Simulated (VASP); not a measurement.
# Ag: two structures compared in the RPA: fcc and bcc

Ag, Fm-3m (no. 225), 1 atom in the cell. PBE, RPA total energies; PAW potentials Ag_GW (PBE set).

## Input

INCAR.step1:
```
SYSTEM = Ag
EDIFF = 1E-7
EDIFFG = -0.003
ENCUT = 337
GGA = PE
IBRION = 2
ISIF = 3
ISMEAR = 0
LASPH = .True.
LCHARG = .False.
LREAL = .False.
LWAVE = .False.
NSW = 40
PREC = Accurate
SIGMA = 0.1
```

INCAR.step3:
```
SYSTEM = Ag
ALGO = Normal
EDIFF = 1E-8
ENCUT = 250
GGA = PE
ISMEAR = 0
KPAR = 4
LASPH = .True.
LCHARG = .False.
LREAL = .False.
LWAVE = .True.
PREC = Accurate
SIGMA = 0.1
```

INCAR.step4:
```
SYSTEM = Ag
AEXX = 1.0
AGGAC = 0.0
ALDAC = 0.0
ALGO = Eigenval
EDIFF = 1E-8
ENCUT = 250
GGA = PE
ISMEAR = 0
KPAR = 4
LASPH = .True.
LCHARG = .False.
LHFCALC = .True.
LREAL = .False.
LWAVE = .False.
NELM = 1
PREC = Accurate
PRECFOCK = Fast
SIGMA = 0.1
```

INCAR.step5:
```
SYSTEM = Ag
ALGO = ACFDT
EDIFF = 1E-8
ENCUT = 250
ESF_SPLINES = .True.
GGA = PE
ISMEAR = 0
LASPH = .True.
LCHARG = .False.
LREAL = .False.
LWAVE = .False.
NOMEGA = 16
PREC = Accurate
PRECFOCK = Fast
SIGMA = 0.1
```

KPOINTS.step1:
```
k-points
0
Gamma
  14 14 14
```

KPOINTS.step3:
```
k-points
0
Gamma
  10 10 10
```

POSCAR.step1:
```
Ag
1.0
    0.0000000000      2.0427500000      2.0427500000
    2.0427500000      0.0000000000      2.0427500000
    2.0427500000      2.0427500000      0.0000000000
Ag
1
Direct
    0.0000000000      0.0000000000      0.0000000000
```

POSCAR.step2:
```
Ag
1.0
   -1.6213317495      1.6213317495      1.6213317495
    1.6213317495     -1.6213317495      1.6213317495
    1.6213317495      1.6213317495     -1.6213317495
Ag
1
Direct
    0.0000000000      0.0000000000      0.0000000000
```

Commands (each step's output is kept before the next begins):
```
cat potpaw_PBE.64/Ag_GW/POTCAR > POTCAR
cp INCAR.step1 INCAR
cp KPOINTS.step1 KPOINTS
cp POSCAR.step1 POSCAR
mpirun -np 4 vasp_std > vasp.out
cp CONTCAR CONTCAR.first
rm WAVECAR CHG
cp POSCAR.step2 POSCAR
mpirun -np 4 vasp_std > vasp.out
cp CONTCAR CONTCAR.second
rm WAVECAR CHG
cp CONTCAR.first POSCAR
cp INCAR.step3 INCAR
cp KPOINTS.step3 KPOINTS
mpirun -np 4 vasp_std > vasp.out
cp CONTCAR.first POSCAR
cp INCAR.step4 INCAR
mpirun -np 4 vasp_std > vasp.out
rm WAVECAR CHG
cp CONTCAR.first POSCAR
cp INCAR.step5 INCAR
mpirun -np 4 vasp_std > vasp.out
rm WAVECAR CHG
cp CONTCAR.second POSCAR
cp INCAR.step3 INCAR
mpirun -np 4 vasp_std > vasp.out
cp CONTCAR.second POSCAR
cp INCAR.step4 INCAR
mpirun -np 4 vasp_std > vasp.out
rm WAVECAR CHG
cp CONTCAR.second POSCAR
cp INCAR.step5 INCAR
mpirun -np 4 vasp_std > vasp.out
```

## Result

- RPA energy difference (meV/atom): 37.4

Energy of bcc less fcc, each relaxed in PBE:

| Method | meV/atom |
|---|---|
| PBE | 44.1 |
| Exact exchange, no correlation | 29.6 |
| RPA | 37.4 |

Limits: The mesh is coarse for a metal, so differences of ten or twenty meV/atom between the methods mean little.

VASP 6.6.1 took 1864 s on 4 cores (Intel Xeon Platinum 8488C (Sapphire Rapids)), a shared host.
